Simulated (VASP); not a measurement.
# NaTl (Fd-3m) in VASP: further runs, part 2 of 2

VASP 6.6.1. The steps go on from the part before.

## (3) Electric field gradients, PBEsol (26.32 Å³/atom)

This run uses another cell than the first one, of 26.32 Å³/atom.

The input, INCAR:

```
SYSTEM = NaTl
ALGO     = Normal         ! electronic algorithm
EDIFF    = 1E-8           ! SCF threshold, eV
ENCUT    = 520            ! plane-wave cutoff, eV
GGA      = PS             ! functional
ISIF     = 2              ! what is computed and relaxed
ISMEAR   = -1             ! smearing method
LASPH    = .True.         ! aspherical terms in the spheres
LCHARG   = .False.        ! write CHGCAR
LEFG     = .True.       
LREAL    = .False.        ! projectors in reciprocal space
LWAVE    = .False.        ! write WAVECAR
NBANDS   = 28             ! bands
NELM     = 60             ! most SCF steps
PREC     = Accurate       ! precision mode
SIGMA    = 0.05           ! smearing width, eV
```

The input, KPOINTS:

```
k-points
0
Gamma
  10 10 10
  0 0 0
```

The input, POSCAR:

```
NaTl
1.0
    0.0000000000      3.7477097257      3.7477097257
    3.7477097257      0.0000000000      3.7477097257
    3.7477097257      3.7477097257      0.0000000000
Na Tl
2 2
Direct
    0.5000000000      0.5000000000      0.5000000000
    0.7500000000      0.7500000000      0.7500000000
    0.0000000000      0.0000000000      0.0000000000
    0.2500000000      0.2500000000      0.2500000000
```

Potentials or basis: VASP PAW PBE potentials, release 64 (Na_pv, Tl_d).

Run with:

```console
$ cat potpaw_PBE.64/Na_pv/POTCAR potpaw_PBE.64/Tl_d/POTCAR > POTCAR
$ mpirun -np 1 vasp_std > vasp.out
```

OUTCAR:

```text
SYSTEM = NaTl
   EDIFF = 1E-8
   ENCUT = 520
   GGA = PS
   ISIF = 2
   ISMEAR = -1
   LASPH = .True.
   LREAL = .False.
   NELM = 60
   PREC = Accurate

 ion  position               nearest neighbor table
   1  0.500  0.500  0.500-   4 3.25   4 3.25   4 3.25   4 3.25
   2  0.750  0.750  0.750-   3 3.25   3 3.25   3 3.25   3 3.25
   3  0.000  0.000  0.000-   2 3.25   2 3.25   2 3.25   2 3.25   4 3.25   4 3.25   4 3.25   4 3.25

   4  0.250  0.250  0.250-   3 3.25   3 3.25   3 3.25   1 3.25   3 3.25   1 3.25   1 3.25   1 3.25

  LATTYP: Found a face centered cubic cell.
 ALAT       =     7.4954194514

  Lattice vectors:

 A1 = (   0.0000000000,   3.7477097257,   3.7477097257)
 A2 = (   3.7477097257,   0.0000000000,   3.7477097257)
 A3 = (   3.7477097257,   3.7477097257,   0.0000000000)

Analysis of symmetry for initial positions (statically):
=====================================================================
 Subroutine PRICEL returns:
 Original cell was already a primitive cell.

 Routine SETGRP: Setting up the symmetry group for a
 face centered cubic supercell.

 Subroutine GETGRP returns: Found 48 space group operations
 (whereof 24 operations were pure point group operations)
 out of a pool of 48 trial point group operations.

The static configuration has the point symmetry T_d .
 The point group associated with its full space group is O_h .

Analysis of symmetry for dynamics (positions and initial velocities):
=====================================================================
 Subroutine PRICEL returns:
 Original cell was already a primitive cell.
[... 914 lines left out ...]

  FORCE on cell =-STRESS in cart. coord.  units (eV):
  Direction    XX          YY          ZZ          XY          YZ          ZX
  --------------------------------------------------------------------------------------
  -------------------------------------------------------------------------------------
  Total       -0.0964733     -0.0964733     -0.0964733     -0.0000000     -0.0000000      0.0000000
  in kB       -1.4682151     -1.4682151     -1.4682151     -0.0000000     -0.0000000      0.0000000
  external PRESSURE =      -1.4682151 kB  Pullay stress =       0.0000000 kB

 VOLUME and BASIS-vectors are now :
 -----------------------------------------------------------------------------
  energy-cutoff  :      520.00
  volume of cell :      105.28
      direct lattice vectors                 reciprocal lattice vectors
     0.000000000  3.747709726  3.747709726    -0.133414815  0.133414815  0.133414815
     3.747709726  0.000000000  3.747709726     0.133414815 -0.133414815  0.133414815
     3.747709726  3.747709726  0.000000000     0.133414815  0.133414815 -0.133414815

 POSITION                                       TOTAL-FORCE (eV/Angst)
 -----------------------------------------------------------------------------------
      3.74771      3.74771      3.74771        -0.000000      0.000000      0.000000
      5.62156      5.62156      5.62156        -0.000000     -0.000000     -0.000000
      0.00000      0.00000      0.00000         0.000000      0.000000     -0.000000
      1.87385      1.87385      1.87385         0.000000      0.000000     -0.000000
 -----------------------------------------------------------------------------------
    total drift:                               -0.000000      0.000000      0.000000

  FREE ENERGIE OF THE ION-ELECTRON SYSTEM (eV)
  ---------------------------------------------------
  free  energy   TOTEN  =        -8.5911937812 eV

  energy  without entropy=       -8.5812929653  energy(sigma->0) =       -8.58624337

 Electric field gradients (V/A^2)
---------------------------------------------------------------------
 ion       V_xx      V_yy      V_zz      V_xy      V_xz      V_yz
---------------------------------------------------------------------
   1      -0.000    -0.000     0.000    -0.002    -0.002    -0.002
   2      -0.000    -0.000     0.000    -0.002    -0.002    -0.002
   3      -0.000    -0.000    -0.000    -0.001    -0.001    -0.001
   4      -0.000    -0.000    -0.000    -0.001    -0.001    -0.001
---------------------------------------------------------------------

 Electric field gradients after diagonalization (V/A^2)
 (convention: |V_zz| > |V_xx| > |V_yy|)
----------------------------------------------------------------------
 ion       V_xx      V_yy      V_zz     asymmetry (V_yy - V_xx)/ V_zz
----------------------------------------------------------------------
   1       0.002     0.002    -0.004       0.000
   2       0.002     0.002    -0.004       0.000
   3       0.001     0.001    -0.002       0.000
   4       0.001     0.001    -0.002       0.000
----------------------------------------------------------------------

           NMR quadrupolar parameters

 Cq : quadrupolar parameter    Cq=e*Q*V_zz/h
 eta: asymmetry parameters     (V_yy - V_xx)/ V_zz
 Q  : nuclear electric quadrupole moment in mb (millibarn)
----------------------------------------------------------------------
 ion       Cq(MHz)       eta       Q (mb)
----------------------------------------------------------------------
   1      -0.000       0.000       1.000
   2      -0.000       0.000       1.000
   3      -0.000       0.000       1.000
   4      -0.000       0.000       1.000
----------------------------------------------------------------------
```

Run time: 2.6 min. Hardware: 1 thread of Intel Xeon Platinum 8488C (Sapphire Rapids), shared host; peak memory 0.3 GiB.

What came out:

| Property | Result |
| --- | --- |
| Free energy | -8.5912 eV |
| Pressure | -0.1 GPa |
| Band gap on the k mesh | zero (bands 20 and 21 overlap by 1.18 eV) |
| Largest electric field gradient by atom | under 0.05 V/Å² on every atom |

Caveat: the PAW data sets were made with another functional, which shifts forces and pressure a little; spin-orbit coupling is left out, which moves the levels of the heavy elements.

## (4) Electric field gradients, PBEsol (26.32 Å³/atom)

This run uses another cell than the first one, of 26.32 Å³/atom.

The input, INCAR:

```
ALGO     = Normal         # electronic algorithm
EDIFF    = 1E-8           # SCF threshold, eV
ENCUT    = 520            # plane-wave cutoff, eV
GGA      = PS             # functional
ISIF     = 2              # what is computed and relaxed
ISMEAR   = -1             # smearing method
LASPH    = T              # aspherical terms in the spheres
LCHARG   = F              # write CHGCAR
LEFG     = T            
LREAL    = F              # projectors in reciprocal space
LWAVE    = F              # write WAVECAR
NBANDS   = 28             # bands
NELM     = 100            # most SCF steps
PREC     = Accurate       # precision mode
SIGMA    = 0.05           # smearing width, eV
```

The input, KPOINTS:

```
k-points
0
Gamma
  10 10 10
```

POSCAR is that of step 3.

Potentials or basis: VASP PAW PBE potentials, release 64 (Na_pv, Tl_d).

Run with:

```console
$ cat potpaw_PBE.64/Na_pv/POTCAR potpaw_PBE.64/Tl_d/POTCAR > POTCAR
$ mpirun -np 1 vasp_std > vasp.out
```

OUTCAR:

```text
EDIFF = 1E-8
   ENCUT = 520
   GGA = PS
   ISIF = 2
   ISMEAR = -1
   LASPH = T
   LREAL = F
   NELM = 100
   PREC = Accurate

 ion  position               nearest neighbor table
   1  0.500  0.500  0.500-   4 3.25   4 3.25   4 3.25   4 3.25
   2  0.750  0.750  0.750-   3 3.25   3 3.25   3 3.25   3 3.25
   3  0.000  0.000  0.000-   2 3.25   2 3.25   2 3.25   2 3.25   4 3.25   4 3.25   4 3.25   4 3.25

   4  0.250  0.250  0.250-   3 3.25   3 3.25   3 3.25   1 3.25   3 3.25   1 3.25   1 3.25   1 3.25

  LATTYP: Found a face centered cubic cell.
 ALAT       =     7.4954194514

  Lattice vectors:

 A1 = (   0.0000000000,   3.7477097257,   3.7477097257)
 A2 = (   3.7477097257,   0.0000000000,   3.7477097257)
 A3 = (   3.7477097257,   3.7477097257,   0.0000000000)

Analysis of symmetry for initial positions (statically):
=====================================================================
 Subroutine PRICEL returns:
 Original cell was already a primitive cell.

 Routine SETGRP: Setting up the symmetry group for a
 face centered cubic supercell.

 Subroutine GETGRP returns: Found 48 space group operations
 (whereof 24 operations were pure point group operations)
 out of a pool of 48 trial point group operations.

The static configuration has the point symmetry T_d .
 The point group associated with its full space group is O_h .

Analysis of symmetry for dynamics (positions and initial velocities):
=====================================================================
 Subroutine PRICEL returns:
 Original cell was already a primitive cell.

 Routine SETGRP: Setting up the symmetry group for a
 face centered cubic supercell.

 Subroutine GETGRP returns: Found 48 space group operations
 (whereof 24 operations were pure point group operations)
 out of a pool of 48 trial point group operations.

The dynamic configuration has the point symmetry T_d .
 The point group associated with its full space group is O_h .

 Subroutine INISYM returns: Found 48 space group operations
 (whereof 24 operations are pure point group operations),
 and found     1 'primitive' translations

----------------------------------------------------------------------------------------

                                     Primitive cell

  volume of cell :     105.2756

  direct lattice vectors                    reciprocal lattice vectors
     0.000000000  3.747709726  3.747709726    -0.133414815  0.133414815  0.133414815
     3.747709726  0.000000000  3.747709726     0.133414815 -0.133414815  0.133414815
     3.747709726  3.747709726  0.000000000     0.133414815  0.133414815 -0.133414815

  length of vectors
     5.300061922  5.300061922  5.300061922     0.231081238  0.231081238  0.231081238

  position of ions in fractional coordinates (direct lattice)
     0.500000000  0.500000000  0.500000000
     0.750000000  0.750000000  0.750000000
     0.000000000  0.000000000  0.000000000
     0.250000000  0.250000000  0.250000000

  ion indices of the primitive-cell ions
   primitive index   ion index
[... 90 lines left out ...]
   EFERMI =   0.00;   METHOD = LEGACY
   ISMEAR =    -1;   SIGMA  =   0.05  broadening in eV -4-tet -1-fermi 0-gaus
   EFERMI_NEDOS =   21; number of points for ismear=-14 and -15
   IALGO  =     38    algorithm
   IMIX   =      4    mixing-type and parameters
     AMIX     =   0.40;   BMIX     =  1.00
     AMIX_MAG =   1.60;   BMIX_MAG =  1.00
  volume/ion in A,a.u.               =      26.32       177.61
  Fermi-wavevector in a.u.,A,eV,Ry     =   1.185729  2.240703 19.129165  1.405954
  Thomas-Fermi vector in A             =   2.321917
   LORBIT       =      0    0 simple, 1 ext, 2 COOP (PROOUT), +10 PAW based schemes
   GGA     = PS    functional components
   LHFCALC =     F    Hartree Fock is set to
   AEXX    =    0.0000 exact exchange contribution
   IVDW    =     0    specifies the selected vdW correction
   LEPSILON=     F    determine dielectric tensor
   LRPA    =     F    only Hartree local field effects (RPA)
 non-spin polarized calculation
  energy-cutoff  :      520.00
  volume of cell :      105.28
 maximum number of plane-waves:      2874
   NGX = 19   NGY = 19   NGZ = 19

 number of electron      40.0000010 magnetization

 Free energy of the ion-electron system (eV)
  ---------------------------------------------------
  ext. energy  EPLUGINS =         0.00000000
  ---------------------------------------------------
  free energy    TOTEN  =        -8.59119378 eV

  energy without entropy =       -8.58129297  energy(sigma->0) =       -8.58624337

 E-fermi :   4.4201     XC(G=0):  -9.1387

 val. band max:        4.3932982274   @ k =  -0.4000   0.4000   0.0000
 cond. band min:       4.4809233582   @ k =  -0.4000   0.1000   0.0000
 fundamental gap:      0.0876251308
 Fermi energy:         4.4200750653

 k-point     1 :       0.0000    0.0000    0.0000
  band No.  band energies     occupation
      1     -20.4312      2.00000
      2     -20.4312      2.00000
      3     -20.4312      2.00000
      4     -20.3927      2.00000
      5     -20.3927      2.00000
      6     -20.3927      2.00000
[... 733 lines left out ...]
     27      11.0704      0.00000
     28      11.6942      0.00000

 [... further k-points ...]

------------------------ aborting loop because EDIFF is reached ----------------------------------------

  FORCE on cell =-STRESS in cart. coord.  units (eV):
  Direction    XX          YY          ZZ          XY          YZ          ZX
  --------------------------------------------------------------------------------------
  -------------------------------------------------------------------------------------
  Total       -0.0964733     -0.0964733     -0.0964733     -0.0000000     -0.0000000      0.0000000
  in kB       -1.4682151     -1.4682151     -1.4682151     -0.0000000     -0.0000000      0.0000000
  external PRESSURE =      -1.4682151 kB  Pullay stress =       0.0000000 kB

 VOLUME and BASIS-vectors are now :
 -----------------------------------------------------------------------------
  energy-cutoff  :      520.00
  volume of cell :      105.28
      direct lattice vectors                 reciprocal lattice vectors
     0.000000000  3.747709726  3.747709726    -0.133414815  0.133414815  0.133414815
     3.747709726  0.000000000  3.747709726     0.133414815 -0.133414815  0.133414815
     3.747709726  3.747709726  0.000000000     0.133414815  0.133414815 -0.133414815

 POSITION                                       TOTAL-FORCE (eV/Angst)
 -----------------------------------------------------------------------------------
      3.74771      3.74771      3.74771        -0.000000      0.000000      0.000000
      5.62156      5.62156      5.62156        -0.000000     -0.000000     -0.000000
      0.00000      0.00000      0.00000         0.000000      0.000000     -0.000000
      1.87385      1.87385      1.87385         0.000000      0.000000     -0.000000
 -----------------------------------------------------------------------------------
    total drift:                               -0.000000      0.000000      0.000000

  FREE ENERGIE OF THE ION-ELECTRON SYSTEM (eV)
  ---------------------------------------------------
  free  energy   TOTEN  =        -8.5911937812 eV

  energy  without entropy=       -8.5812929653  energy(sigma->0) =       -8.58624337

 Electric field gradients (V/A^2)
---------------------------------------------------------------------
 ion       V_xx      V_yy      V_zz      V_xy      V_xz      V_yz
---------------------------------------------------------------------
   1      -0.000    -0.000     0.000    -0.002    -0.002    -0.002
   2      -0.000    -0.000     0.000    -0.002    -0.002    -0.002
   3      -0.000    -0.000    -0.000    -0.001    -0.001    -0.001
   4      -0.000    -0.000    -0.000    -0.001    -0.001    -0.001
---------------------------------------------------------------------

 Electric field gradients after diagonalization (V/A^2)
 (convention: |V_zz| > |V_xx| > |V_yy|)
----------------------------------------------------------------------
 ion       V_xx      V_yy      V_zz     asymmetry (V_yy - V_xx)/ V_zz
----------------------------------------------------------------------
   1       0.002     0.002    -0.004       0.000
   2       0.002     0.002    -0.004       0.000
   3       0.001     0.001    -0.002       0.000
   4       0.001     0.001    -0.002       0.000
----------------------------------------------------------------------

           NMR quadrupolar parameters

 Cq : quadrupolar parameter    Cq=e*Q*V_zz/h
 eta: asymmetry parameters     (V_yy - V_xx)/ V_zz
 Q  : nuclear electric quadrupole moment in mb (millibarn)
----------------------------------------------------------------------
 ion       Cq(MHz)       eta       Q (mb)
----------------------------------------------------------------------
   1      -0.000       0.000       1.000
   2      -0.000       0.000       1.000
   3      -0.000       0.000       1.000
   4      -0.000       0.000       1.000
----------------------------------------------------------------------
```

Wall time 3.4 min (1 thread of Intel Xeon Platinum 8488C (Sapphire Rapids), shared host); peak memory 0.3 GiB.

Results:

```yaml
Free_energy: -8.5912 eV
Pressure: -0.1 GPa
Band_gap_on_the_k_mesh: zero (bands 20 and 21 overlap by 1.18 eV)
Largest_electric_field_gradient_by_atom: under 0.05 V/Å² on every atom
```

Caveat: the PAW data sets were made with another functional, which shifts forces and pressure a little; spin-orbit coupling is left out, which moves the levels of the heavy elements.

The gap in the log of VASP goes by the Fermi energy; the results here count the filled bands.